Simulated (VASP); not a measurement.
# TiAgHg2 (P4/mmm) in VASP: notebook

The runs below take TiAgHg2 through single point, with PBEsol.

Program: VASP 6.6.1. These are calculated values, not measurements. Logs are shortened: lines on timing, memory, paths and dates and some standing lists are left out, and cuts for length are marked.

## 1. The cell of the first run

The structure is tetragonal, space group P4/mmm (No. 123). Conventional cell: a = 4.080 Å, b = 4.080 Å, c = 3.991 Å, α = 90.00°, β = 90.00°, γ = 90.00°. Within 3.8 Å of Ti (site symmetry 4/mmm) lie 8 Hg at 2.85 Å and 4 Ag at 2.88 Å. Within 3.8 Å of Ag (site symmetry 4/mmm) lie 8 Hg at 2.85 Å and 4 Ti at 2.88 Å. Within 3.8 Å of Hg (site symmetry mmm) lie 4 Ti at 2.85 Å and 4 Ag at 2.85 Å and 4 Hg at 2.88 Å.

## 2. Single point, PBEsol

Contents of INCAR:

```
SYSTEM = TiAgHg2
ALGO = Normal
EDIFF = 1E-6
ENCUT = 520
GGA = PS
ISIF = 2
ISMEAR = -1
LASPH = .True.
LCHARG = .True.
LELF = .True.
LREAL = .False.
LVHAR = .True.
LWAVE = .False.
NBANDS = 32
NELM = 100
PREC = Accurate
SIGMA = 0.1
```

Contents of KPOINTS:

```
k-points
0
Gamma
  6 6 6
  0 0 0
```

Contents of POSCAR:

```
TiAgHg2
1.0
    4.0796474258      0.0000000000      0.0000000000
    0.0000000000      4.0796474258      0.0000000000
    0.0000000000      0.0000000000      3.9911731443
Ti Ag Hg
1 1 2
Direct
    0.5000000000      0.5000000000      0.0000000000
    0.0000000000      0.0000000000      0.0000000000
    0.0000000000      0.5000000000      0.5000000000
    0.5000000000      0.0000000000      0.5000000000
```

Potentials or basis: VASP PAW PBE potentials, release 64 (Ti_sv, Ag, Hg).

Launch:

```sh
$ cat potpaw_PBE.64/Ti_sv/POTCAR potpaw_PBE.64/Ag/POTCAR potpaw_PBE.64/Hg/POTCAR > POTCAR
$ mpirun -np 1 vasp_std > vasp.out
```

OUTCAR:

```text
SYSTEM = TiAgHg2
   EDIFF = 1E-6
   ENCUT = 520
   GGA = PS
   ISIF = 2
   ISMEAR = -1
   LASPH = .True.
   LREAL = .False.
   NELM = 100
   PREC = Accurate

 ion  position               nearest neighbor table
   1  0.500  0.500  0.000-   3 2.85   4 2.85   3 2.85   4 2.85   4 2.85   4 2.85   3 2.85   3 2.85
                             2 2.88   2 2.88   2 2.88   2 2.88
   2  0.000  0.000  0.000-   3 2.85   4 2.85   3 2.85   4 2.85   3 2.85   3 2.85   4 2.85   4 2.85
                             1 2.88   1 2.88   1 2.88   1 2.88
   3  0.000  0.500  0.500-   1 2.85   2 2.85   1 2.85   2 2.85   2 2.85   2 2.85   1 2.85   1 2.85
                             4 2.88   4 2.88   4 2.88   4 2.88
   4  0.500  0.000  0.500-   1 2.85   2 2.85   1 2.85   2 2.85   1 2.85   1 2.85   2 2.85   2 2.85
                             3 2.88   3 2.88   3 2.88   3 2.88

  LATTYP: Found a simple tetragonal cell.
 ALAT       =     4.0796474258
 C/A-ratio  =     0.9783132530

  Lattice vectors:

 A1 = (   4.0796474258,   0.0000000000,   0.0000000000)
 A2 = (   0.0000000000,   4.0796474258,   0.0000000000)
 A3 = (   0.0000000000,   0.0000000000,   3.9911731443)

Analysis of symmetry for initial positions (statically):
=====================================================================
 Subroutine PRICEL returns:
 Original cell was already a primitive cell.

 Routine SETGRP: Setting up the symmetry group for a
 simple tetragonal supercell.

 Subroutine GETGRP returns: Found 16 space group operations
 (whereof 16 operations were pure point group operations)
 out of a pool of 16 trial point group operations.

The static configuration has the point symmetry D_4h.

Analysis of symmetry for dynamics (positions and initial velocities):
=====================================================================
 Subroutine PRICEL returns:
 Original cell was already a primitive cell.

 Routine SETGRP: Setting up the symmetry group for a
 simple tetragonal supercell.

 Subroutine GETGRP returns: Found 16 space group operations
 (whereof 16 operations were pure point group operations)
 out of a pool of 16 trial point group operations.

The dynamic configuration has the point symmetry D_4h.

 Subroutine INISYM returns: Found 16 space group operations
 (whereof 16 operations are pure point group operations),
 and found     1 'primitive' translations

----------------------------------------------------------------------------------------

                                     Primitive cell

  volume of cell :      66.4272

  direct lattice vectors                    reciprocal lattice vectors
     4.079647426  0.000000000  0.000000000     0.245119221  0.000000000  0.000000000
     0.000000000  4.079647426  0.000000000     0.000000000  0.245119221  0.000000000
     0.000000000  0.000000000  3.991173144     0.000000000  0.000000000  0.250552899

  length of vectors
     4.079647426  4.079647426  3.991173144     0.245119221  0.245119221  0.250552899

  position of ions in fractional coordinates (direct lattice)
     0.500000000  0.500000000  0.000000000
     0.000000000  0.000000000  0.000000000
     0.000000000  0.500000000  0.500000000
     0.500000000  0.000000000  0.500000000

  ion indices of the primitive-cell ions
   primitive index   ion index
                 1           1
                 2           2
                 3           3
                 4           4

----------------------------------------------------------------------------------------

 KPOINTS: k-points

Automatic generation of k-mesh.
 Grid dimensions read from file:
 generate k-points for:    6    6    6

 Generating k-lattice:

  Cartesian coordinates                     Fractional coordinates (reciprocal lattice)
     0.040853204  0.000000000  0.000000000     0.166666667  0.000000000  0.000000000
     0.000000000  0.040853204  0.000000000     0.000000000  0.166666667  0.000000000
     0.000000000  0.000000000  0.041758816     0.000000000  0.000000000  0.166666667

  Length of vectors
     0.040853204  0.040853204  0.041758816

  Shift w.r.t. Gamma in fractional coordinates (k-lattice)
     0.000000000  0.000000000  0.000000000

 Subroutine IBZKPT returns following result:
 ===========================================

 Found     40 irreducible k-points:

 Following reciprocal coordinates:
            Coordinates               Weight
  0.000000  0.000000  0.000000      1.000000
  0.166667  0.000000  0.000000      4.000000
  0.333333  0.000000  0.000000      4.000000
  0.500000  0.000000  0.000000      2.000000
  0.166667  0.166667  0.000000      4.000000
  0.333333  0.166667  0.000000      8.000000
[... 16 lines left out ...]
  0.333333  0.000000  0.333333      8.000000
  0.500000  0.000000  0.333333      4.000000
 [... further k-points ...]
   k-points           NKPTS =     40   k-points in BZ     NKDIM =     40   number of bands    NBANDS=     32
   number of dos      NEDOS =    301   number of ions     NIONS =      4
   total plane-waves  NPLWV =  27000
   dimension x,y,z NGX =    30 NGY =   30 NGZ =   30
   dimension x,y,z NGXF=    60 NGYF=   60 NGZF=   60
   ions per type =               1   1   2
   NGX,Y,Z   is equivalent  to a cutoff of  12.23, 12.23, 12.50 a.u.
   NGXF,Y,Z  is equivalent  to a cutoff of  24.45, 24.45, 24.99 a.u.
 SYSTEM =  TiAgHg2
   PREC   = accura    normal or accurate (medium, high low for compatibility)
   ISTART =      0    job   : 0-new  1-cont  2-samecut
   ICHARG =      2    charge: 1-file 2-atom 10-const
   ISPIN  =      1    spin polarized calculation?
   LNONCOLLINEAR =      F non collinear calculations
   LSORBIT =      F    spin-orbit coupling
   LASPH  =      T    aspherical Exc in radial PAW
   ENCUT  =  520.0 eV  38.22 Ry    6.18 a.u.   7.59  7.59  7.42*2*pi/ulx,y,z
   NELM   =    100;   NELMIN=  2; NELMDL= -5     # of ELM steps
   EDIFF  = 0.1E-05   stopping-criterion for ELM
   LREAL  =      F    real-space projection
   EDIFFG = 0.1E-04   stopping-criterion for IOM
   NSW    =      0    number of steps for IOM
   IBRION =     -1    ionic relax: 0-MD 1-quasi-New 2-CG
   NFREE  =      0    steps in history (QN), initial steepest desc. (CG)
   ISIF   =      2    stress and relaxation
   ISYM   =      2    0-nonsym 1-usesym 2-fastsym
   POTIM  = 0.5000    time-step for ionic-motion
   TEBEG  =    0.0;   TEEND  =   0.0 temperature during run
   PSTRESS=    0.0 pullay stress
   NELECT =      47.0000    total number of electrons
   NUPDOWN=      -1.0000    fix difference up-down
   EMIN   =  10.00;   EMAX   =-10.00  energy-range for DOS
   EFERMI =   0.00;   METHOD = LEGACY
   ISMEAR =    -1;   SIGMA  =   0.10  broadening in eV -4-tet -1-fermi 0-gaus
   EFERMI_NEDOS =   21; number of points for ismear=-14 and -15
   IALGO  =     38    algorithm
   IMIX   =      4    mixing-type and parameters
     AMIX     =   0.40;   BMIX     =  1.00
     AMIX_MAG =   1.60;   BMIX_MAG =  1.00
  volume/ion in A,a.u.               =      16.61       112.07
  Fermi-wavevector in a.u.,A,eV,Ry     =   1.458788  2.756710 28.954046  2.128062
  Thomas-Fermi vector in A             =   2.575431
   LORBIT       =      0    0 simple, 1 ext, 2 COOP (PROOUT), +10 PAW based schemes
   GGA     = PS    functional components
   LHFCALC =     F    Hartree Fock is set to
   AEXX    =    0.0000 exact exchange contribution
   IVDW    =     0    specifies the selected vdW correction
   LEPSILON=     F    determine dielectric tensor
   LRPA    =     F    only Hartree local field effects (RPA)
 non-spin polarized calculation
  energy-cutoff  :      520.00
  volume of cell :       66.43
 maximum number of plane-waves:      1813
   NGX = 15   NGY = 15   NGZ = 15

 number of electron      46.9999996 magnetization

 Free energy of the ion-electron system (eV)
  ---------------------------------------------------
  ext. energy  EPLUGINS =         0.00000000
  ---------------------------------------------------
  free energy    TOTEN  =       -12.32029013 eV

  energy without entropy =      -12.17082551  energy(sigma->0) =      -12.24555782

 E-fermi :   7.3936     XC(G=0): -12.6483

 val. band max:        7.3876579371   @ k =   0.5000   0.1667   0.3333
 cond. band min:       7.3943425644   @ k =   0.5000   0.3333   0.5000
 fundamental gap:      0.0066846273
 Fermi energy:         7.3936441575

 k-point     1 :       0.0000    0.0000    0.0000
  band No.  band energies     occupation
      1     -49.5393      2.00000
      2     -25.9350      2.00000
      3     -25.9350      2.00000
      4     -25.8908      2.00000
      5      -3.0240      2.00000
      6      -1.8698      2.00000
[... 24 lines left out ...]
     31      15.2126      0.00000
     32      16.2278      0.00000

 k-point     2 :       0.1667    0.0000    0.0000
  band No.  band energies     occupation
      1     -49.5391      2.00000
      2     -25.9390      2.00000
      3     -25.9352      2.00000
      4     -25.8913      2.00000
      5      -2.7066      2.00000
      6      -1.6994      2.00000
[... 24 lines left out ...]
     31      15.9413      0.00000
     32      16.0843      0.00000

 k-point     3 :       0.3333    0.0000    0.0000
  band No.  band energies     occupation
      1     -49.5388      2.00000
      2     -25.9471      2.00000
      3     -25.9357      2.00000
      4     -25.8924      2.00000
      5      -1.8343      2.00000
      6      -1.2489      2.00000
[... 24 lines left out ...]
     31      14.4965      0.00000
     32      14.8839      0.00000

 k-point     4 :       0.5000    0.0000    0.0000
  band No.  band energies     occupation
      1     -49.5386      2.00000
      2     -25.9512      2.00000
      3     -25.9360      2.00000
      4     -25.8930      2.00000
      5      -1.1471      2.00000
      6      -0.7998      2.00000
[... 24 lines left out ...]
     31      13.3324      0.00000
     32      13.7938      0.00000

 k-point     5 :       0.1667    0.1667    0.0000
  band No.  band energies     occupation
      1     -49.5390      2.00000
      2     -25.9397      2.00000
      3     -25.9384      2.00000
      4     -25.8919      2.00000
      5      -2.4488      2.00000
      6      -1.5405      2.00000
[... 584 lines left out ...]
     31      14.9845      0.00000
     32      15.0186      0.00000

 k-point    22 :       0.1667    0.0000    0.3333
  band No.  band energies     occupation
      1     -49.5384      2.00000
      2     -25.9394      2.00000
      3     -25.9368      2.00000
      4     -25.9066      2.00000
      5      -2.0329      2.00000
      6      -1.5292      2.00000
[... 24 lines left out ...]
     31      15.4894      0.00000
     32      15.6543      0.00000

 k-point    23 :       0.3333    0.0000    0.3333
  band No.  band energies     occupation
      1     -49.5382      2.00000
      2     -25.9449      2.00000
      3     -25.9371      2.00000
      4     -25.9052      2.00000
      5      -1.2968      2.00000
      6      -1.1130      2.00000
[... 24 lines left out ...]
     31      15.2340      0.00000
     32      16.3429      0.00000

 k-point    24 :       0.5000    0.0000    0.3333
  band No.  band energies     occupation
      1     -49.5381      2.00000
      2     -25.9476      2.00000
      3     -25.9373      2.00000
      4     -25.9045      2.00000
      5      -0.8393      2.00000
      6      -0.6863      2.00000
[... 24 lines left out ...]
     31      14.3617      0.00000
     32      14.7470      0.00000

 [... further k-points ...]

------------------------ aborting loop because EDIFF is reached ----------------------------------------

  FORCE on cell =-STRESS in cart. coord.  units (eV):
  Direction    XX          YY          ZZ          XY          YZ          ZX
  --------------------------------------------------------------------------------------
  -------------------------------------------------------------------------------------
  Total        7.4083965      7.4083965      6.3033267      0.0000000      0.0000000      0.0000000
  in kB      178.6853578    178.6853578    152.0318461      0.0000000      0.0000000      0.0000000
  external PRESSURE =     169.8008539 kB  Pullay stress =       0.0000000 kB

 VOLUME and BASIS-vectors are now :
 -----------------------------------------------------------------------------
  energy-cutoff  :      520.00
  volume of cell :       66.43
      direct lattice vectors                 reciprocal lattice vectors
     4.079647426  0.000000000  0.000000000     0.245119221  0.000000000  0.000000000
     0.000000000  4.079647426  0.000000000     0.000000000  0.245119221  0.000000000
     0.000000000  0.000000000  3.991173144     0.000000000  0.000000000  0.250552899

 POSITION                                       TOTAL-FORCE (eV/Angst)
 -----------------------------------------------------------------------------------
      2.03982      2.03982      0.00000         0.000000      0.000000      0.000000
      0.00000      0.00000      0.00000         0.000000      0.000000      0.000000
      0.00000      2.03982      1.99559         0.000000      0.000000      0.000000
      2.03982      0.00000      1.99559         0.000000      0.000000      0.000000
 -----------------------------------------------------------------------------------
    total drift:                                0.000000      0.000000     -0.000000

  FREE ENERGIE OF THE ION-ELECTRON SYSTEM (eV)
  ---------------------------------------------------
  free  energy   TOTEN  =       -12.3202901330 eV

  energy  without entropy=      -12.1708255081  energy(sigma->0) =      -12.24555782
```

Run time: 77 s. Hardware: 1 thread of Intel Xeon 8259CL, shared host; peak memory 0.23 GiB.

Results:

- Free energy: -12.3203 eV
- Pressure: 17.0 GPa
- Band gap on the k mesh: zero (an odd number of electrons rules out a gap without spin polarisation)

Stress tensor (GPa, compression positive):
```
17.87  0.00  0.00
 0.00 17.87  0.00
 0.00  0.00 15.20
```

Levels at points of the mesh, in eV from the Fermi level:
```csv
k point,band 20,band 21,band 22,band 23,band 24,band 25,band 26,band 27
"(0.00, 0.00, 0.00)",-3.88,-0.11,0.05,0.05,0.43,0.52,1.61,1.61
"(0.50, 0.00, 0.00)",-4.50,-3.90,-0.30,-0.17,0.05,0.96,1.52,4.37
"(0.50, 0.50, 0.00)",-4.33,-3.31,-3.31,-3.12,0.21,0.21,0.99,2.04
"(0.00, 0.00, 0.50)",-5.31,-4.42,-0.45,-0.45,0.11,1.05,1.52,2.10
"(0.50, 0.00, 0.50)",-4.72,-2.84,-2.39,-1.52,0.07,0.34,1.09,2.11
"(0.50, 0.50, 0.50)",-2.37,-1.99,-1.53,-1.53,-1.40,-1.40,-0.26,1.50
```

Caveat: the cell stands under pressure; the PAW data sets were made with another functional, which shifts forces and pressure a little; spin-orbit coupling is left out, which moves the levels of the heavy elements.

## 3. Single point, PBEsol

This run uses another cell than the first one, of 17.13 Å³/atom.

Contents of INCAR:

```
SYSTEM = TiAgHg2
  ALGO = Normal
  EDIFF = 1E-6
  ENCUT = 520
  GGA = PS
  ISIF = 2
  ISMEAR = -1
  LASPH = .True.
  LCHARG = .True.
  LELF = .True.
  LREAL = .False.
  LVHAR = .True.
  LWAVE = .False.
  NBANDS = 32
  NELM = 80
  PREC = Accurate
  SIGMA = 0.1
```

KPOINTS is that of step 2.

Contents of POSCAR:

```
TiAgHg2
1.0
    4.1221468118      0.0000000000      0.0000000000
    0.0000000000      4.1221468118      0.0000000000
    0.0000000000      0.0000000000      4.0327508568
Ti Ag Hg
1 1 2
Direct
    0.5000000000      0.5000000000      0.0000000000
    0.0000000000      0.0000000000      0.0000000000
    0.0000000000      0.5000000000      0.5000000000
    0.5000000000      0.0000000000      0.5000000000
```

Potentials or basis: VASP PAW PBE potentials, release 64 (Ti_sv, Ag, Hg).

Launch:

```sh
$ cat potpaw_PBE.64/Ti_sv/POTCAR potpaw_PBE.64/Ag/POTCAR potpaw_PBE.64/Hg/POTCAR > POTCAR
$ mpirun -np 1 vasp_std > vasp.out
```

It took 92 s on 1 thread of Intel Xeon 8259CL, shared host; peak memory 0.24 GiB.

It converged, with:

```yaml
Free_energy: -12.5066 eV
Pressure: 11.4 GPa
Band_gap_on_the_k_mesh: zero (an odd number of electrons rules out a gap without spin polarisation)
```

Stress tensor (GPa, compression positive):
```
12.23  0.00  0.00
 0.00 12.23  0.00
 0.00  0.00  9.80
```

Levels at points of the mesh, in eV from the Fermi level:
| k point | band 19 | band 20 | band 21 | band 22 | band 23 | band 24 | band 25 | band 26 | band 27 | band 28 |
| --- | --- | --- | --- | --- | --- | --- | --- | --- | --- | --- |
| (0.00, 0.00, 0.00) | -3.85 | -3.85 | -0.16 | 0.09 | 0.09 | 0.38 | 0.55 | 1.53 | 1.53 | 1.54 |
| (0.50, 0.00, 0.00) | -4.53 | -4.41 | -3.86 | -0.28 | -0.15 | 0.05 | 0.94 | 1.45 | 4.18 | 4.83 |
| (0.50, 0.50, 0.00) | -4.64 | -4.20 | -3.34 | -3.34 | -3.02 | 0.21 | 0.21 | 0.96 | 1.95 | 2.25 |
| (0.00, 0.00, 0.50) | -5.24 | -5.16 | -4.31 | -0.43 | -0.43 | 0.11 | 1.02 | 1.45 | 1.92 | 5.15 |
| (0.50, 0.00, 0.50) | -4.74 | -4.60 | -2.75 | -2.41 | -1.54 | 0.07 | 0.34 | 1.06 | 2.01 | 2.22 |
| (0.50, 0.50, 0.50) | -4.10 | -2.22 | -1.91 | -1.58 | -1.58 | -1.33 | -1.33 | -0.30 | 1.44 | 1.46 |

Caveat: the cell stands under pressure; the PAW data sets were made with another functional, which shifts forces and pressure a little; spin-orbit coupling is left out, which moves the levels of the heavy elements.

## 4. Single point, PBEsol

This run uses another cell than the first one, of 17.66 Å³/atom.

Contents of INCAR:

```
SYSTEM = TiAgHg2
ALGO = Normal
EDIFF = 1E-6
ENCUT = 520
GGA = PS
ISIF = 2
ISMEAR = -1
LASPH = .True.
LCHARG = .False.
LREAL = .False.
LWAVE = .False.
NBANDS = 32
NELM = 60
PREC = Accurate
SIGMA = 0.1
```

KPOINTS is that of step 3.

Contents of POSCAR:

```
TiAgHg2
1.0
    4.1637874767      0.0000000000      0.0000000000
    0.0000000000      4.1637874767      0.0000000000
    0.0000000000      0.0000000000      4.0734884712
Ti Ag Hg
1 1 2
Direct
    0.5000000000      0.5000000000      0.0000000000
    0.0000000000      0.0000000000      0.0000000000
    0.0000000000      0.5000000000      0.5000000000
    0.5000000000      0.0000000000      0.5000000000
```

Launch:

```sh
$ cat potpaw_PBE.64/Ti_sv/POTCAR potpaw_PBE.64/Ag/POTCAR potpaw_PBE.64/Hg/POTCAR > POTCAR
$ mpirun -np 1 vasp_std > vasp.out
```

It took 83 s on 1 thread of Intel Xeon 8259CL, shared host; peak memory 0.24 GiB.

It converged, with:

```
Free energy            : -12.6263 eV
Pressure               : 6.8 GPa
Band gap on the k mesh : zero (an odd number of electrons rules out a gap without spin polarisation)
```

Stress tensor (GPa, compression positive):
```
7.53 0.00 0.00
0.00 7.53 0.00
0.00 0.00 5.30
```

Levels at points of the mesh, in eV from the Fermi level:
| k point | band 21 | band 22 | band 23 | band 24 | band 25 | band 26 |
| --- | --- | --- | --- | --- | --- | --- |
| (0.00, 0.00, 0.00) | -0.22 | 0.13 | 0.13 | 0.34 | 0.57 | 1.46 |
| (0.50, 0.00, 0.00) | -3.83 | -0.26 | -0.13 | 0.04 | 0.91 | 1.38 |
| (0.50, 0.50, 0.00) | -3.36 | -3.36 | -2.92 | 0.21 | 0.21 | 0.94 |
| (0.00, 0.00, 0.50) | -4.21 | -0.40 | -0.40 | 0.10 | 0.99 | 1.39 |
| (0.50, 0.00, 0.50) | -2.66 | -2.42 | -1.56 | 0.07 | 0.33 | 1.03 |
| (0.50, 0.50, 0.50) | -1.83 | -1.62 | -1.62 | -1.26 | -1.26 | -0.33 |

Caveat: the cell stands under pressure; the PAW data sets were made with another functional, which shifts forces and pressure a little; spin-orbit coupling is left out, which moves the levels of the heavy elements.

(Part 1 of 2 ends here.)
